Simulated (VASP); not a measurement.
# TaN (P-6m2) in VASP: a series of runs, part 2 of 2

VASP 6.6.1. The steps go on from the part before.

## 4. Single point, PBE (Mo after trading places with the vacancy, charge +0, atoms relaxed)

Input file INCAR:

```
PREC = Accurate
ENCUT = 520
EDIFF = 1E-6
ISMEAR = 0
SIGMA = 0.1
LREAL = Auto
LASPH = True
NELM = 100
ALGO = Fast
ISIF = 2
LWAVE = False
LCHARG = True
GGA = PE
LELF = True
LVHAR = True
NBANDS = 73
```

Input file KPOINTS:

```
Automatic mesh
0
Gamma
  4 5 5
  0.5 0 0
```

Input file POSCAR:

```
Ta6MoN8
1.0
    0.0000000000      0.0000000000      5.7955432028
   -2.9501846797     -5.1098697569      0.0000000000
    5.9003693593      0.0000000000      0.0000000000
Mo Ta N
1 6 8
Direct
   -0.2500000000      0.1666666667      0.8333333333
    0.2500000000      0.1568025831      0.3284012916
    0.7500000000      0.1591395311      0.3295697655
    0.2500000000      0.6715987084      0.8431974169
    0.7500000000      0.6704302345      0.8408604689
    0.2500000000      0.6715987084      0.3284012916
    0.7500000000      0.6704302345      0.3295697655
   -0.0096552539     -0.0066011649      0.4867976703
    0.5096552539     -0.0066011649      0.4867976703
   -0.0096552539     -0.0066011649      0.0066011649
    0.5096552539     -0.0066011649      0.0066011649
    0.0078034299      0.5000000000      0.5000000000
    0.4921965701      0.5000000000      0.5000000000
   -0.0096552539      0.5132023297      0.0066011649
    0.5096552539      0.5132023297      0.0066011649
```

Potentials or basis: VASP PAW PBE potentials, release 64 (Mo_sv, Ta_pv, N).

The run is started by

```
$ cat potpaw_PBE.64/Mo_sv/POTCAR potpaw_PBE.64/Ta_pv/POTCAR potpaw_PBE.64/N/POTCAR > POTCAR
$ mpirun -np 1 vasp_std > vasp.out
```

OUTCAR:

```text
PREC = Accurate
   ENCUT = 520
   EDIFF = 1E-6
   ISMEAR = 0
   LREAL = Auto
   LASPH = True
   NELM = 100
   ISIF = 2
   GGA = PE

 ion  position               nearest neighbor table
   1  0.750  0.167  0.833-   8 2.25   9 2.25  14 2.25  15 2.25  10 2.25  11 2.25   3 2.95   3 2.95
                             7 2.95   7 2.95   5 2.95   5 2.95
   2  0.250  0.157  0.328-  10 2.23  11 2.23   8 2.23   9 2.23  12 2.25  13 2.25   4 2.86   6 2.86
                             3 2.90   3 2.90   4 3.04   6 3.04
   3  0.750  0.159  0.330-  10 2.16  11 2.16   8 2.16   9 2.16  12 2.29  13 2.29   5 2.88   7 2.88
                             2 2.90   2 2.90   1 2.95   1 2.95   5 3.02   7 3.02
   4  0.250  0.672  0.843-  14 2.23  15 2.23  10 2.23  11 2.23  12 2.25  13 2.25   6 2.86   2 2.86
                             5 2.90   5 2.90   6 3.04   2 3.04
   5  0.750  0.670  0.841-  10 2.16  11 2.16  14 2.16  15 2.16  12 2.29  13 2.29   7 2.88   3 2.88
                             4 2.90   4 2.90   1 2.95   1 2.95   7 3.02   3 3.02
   6  0.250  0.672  0.328-  14 2.23  15 2.23   8 2.23   9 2.23  12 2.25  13 2.25   4 2.86   2 2.86
[... 973 lines left out ...]
  Direction    XX          YY          ZZ          XY          YZ          ZX
  --------------------------------------------------------------------------------------
  -------------------------------------------------------------------------------------
  Total       -6.3927858     -6.3927858    -14.9903688     -0.0000000      0.0000000      0.0000000
  in kB      -58.6161857    -58.6161857   -137.4484110     -0.0000000      0.0000000      0.0000000
  external PRESSURE =     -84.8935941 kB  Pullay stress =       0.0000000 kB

 VOLUME and BASIS-vectors are now :
 -----------------------------------------------------------------------------
  energy-cutoff  :      520.00
  volume of cell :      174.74
      direct lattice vectors                 reciprocal lattice vectors
     0.000000000  0.000000000  5.795543203     0.000000000  0.000000000  0.172546380
    -2.950184680 -5.109869757  0.000000000     0.000000000 -0.195699704  0.000000000
     5.900369359  0.000000000  0.000000000     0.169480915 -0.097849852  0.000000000

 POSITION                                       TOTAL-FORCE (eV/Angst)
 -----------------------------------------------------------------------------------
      4.42528     -0.85164      4.34666         0.000000     -0.000000      0.000000
      1.47509     -0.80124      1.44889         0.000000      0.002999     -0.000000
      1.47509     -0.81318      4.34666        -0.000000     -0.036652      0.000000
      2.99384     -3.43178      1.44889         0.002597     -0.001499      0.000000
      2.98349     -3.42581      4.34666        -0.031741      0.018326      0.000000
     -0.04365     -3.43178      1.44889        -0.002597     -0.001499     -0.000000
     -0.03331     -3.42581      4.34666         0.031741      0.018326      0.000000
     -0.05842     -5.07614      5.73959         0.022918     -0.013232      0.016000
     -0.05842     -5.07614      2.95373         0.022918     -0.013232     -0.016000
     -2.89176     -5.07614      5.73959        -0.022918     -0.013232      0.016000
     -2.89176     -5.07614      2.95373        -0.022918     -0.013232     -0.016000
      1.47509     -2.55493      0.04523         0.000000     -0.000000     -0.006889
      1.47509     -2.55493      2.85255         0.000000     -0.000000      0.006889
     -1.47509     -2.62240      5.73959         0.000000      0.026463      0.016000
     -1.47509     -2.62240      2.95373         0.000000      0.026463     -0.016000
 -----------------------------------------------------------------------------------
    total drift:                               -0.000002     -0.000001      0.000000

  FREE ENERGIE OF THE ION-ELECTRON SYSTEM (eV)
  ---------------------------------------------------
  free  energy   TOTEN  =      -161.9576739957 eV

  energy  without entropy=     -161.9048623676  energy(sigma->0) =     -161.93126818
```

stdout:

```text
POSCAR found type information on POSCAR MoTaN
 POSCAR found :  3 types and      15 ions
 scaLAPACK will be used
 LDA part: xc-table for (Slater+PW92), standard interpolation
 POSCAR, INCAR and KPOINTS ok, starting setup
 FFT: planning ... GRIDC
 FFT: planning ... GRID_SOFT
 FFT: planning ... GRID
 WAVECAR not read
 entering main loop
```

It took 5.6 min on 1 thread of Intel Xeon Platinum 8488C (Sapphire Rapids), shared host; peak memory 0.38 GiB.

Results:

```yaml
Free_energy: -161.9577 eV
Pressure: -8.5 GPa
Largest_force: 0.037 eV/Å
Band_gap_on_the_k_mesh: none (metal or under the smearing width)
```

Forces on the atoms (eV/Å):
```
Mo   0.000  0.000  0.000
Ta   0.000  0.003  0.000
Ta   0.000 -0.037  0.000
Ta   0.003 -0.001  0.000
Ta  -0.032  0.018  0.000
Ta  -0.003 -0.001  0.000
Ta   0.032  0.018  0.000
N    0.023 -0.013  0.016
N    0.023 -0.013 -0.016
N   -0.023 -0.013  0.016
N   -0.023 -0.013 -0.016
N    0.000  0.000 -0.007
N    0.000  0.000  0.007
N    0.000  0.026  0.016
N    0.000  0.026 -0.016
```

Spin-orbit coupling is left out, which matters for the levels of Ta.

## 5. The runs side by side

```csv
potentials or basis,cell,k mesh,mesh quality,gap on the mesh (eV),pressure (GPa),largest force (eV/Å)
"VASP PAW PBE potentials, release 64 (Ta_pv, N)",as given,9 × 9 × 6,coarse,none,5.4,-
"VASP PAW PBE potentials, release 64 (Mo_sv, Ta_pv, N)","Mo on a Ta site beside a Ta vacancy, charge +0, atoms relaxed","4 × 5 × 5, shifted",not flagged,none,-8.5,0.04
"VASP PAW PBE potentials, release 64 (Mo_sv, Ta_pv, N)","Mo after trading places with the vacancy, charge +0, atoms relaxed","4 × 5 × 5, shifted",not flagged,none,-8.5,0.04
```

Alike in all rows: task single point; level PBE; no spin polarisation; cutoff (eV) 520; smearing gaussian 0.1 eV.

Caveats: some runs use coarse meshes.

Absolute energies hang on the potentials; compare differences alone.
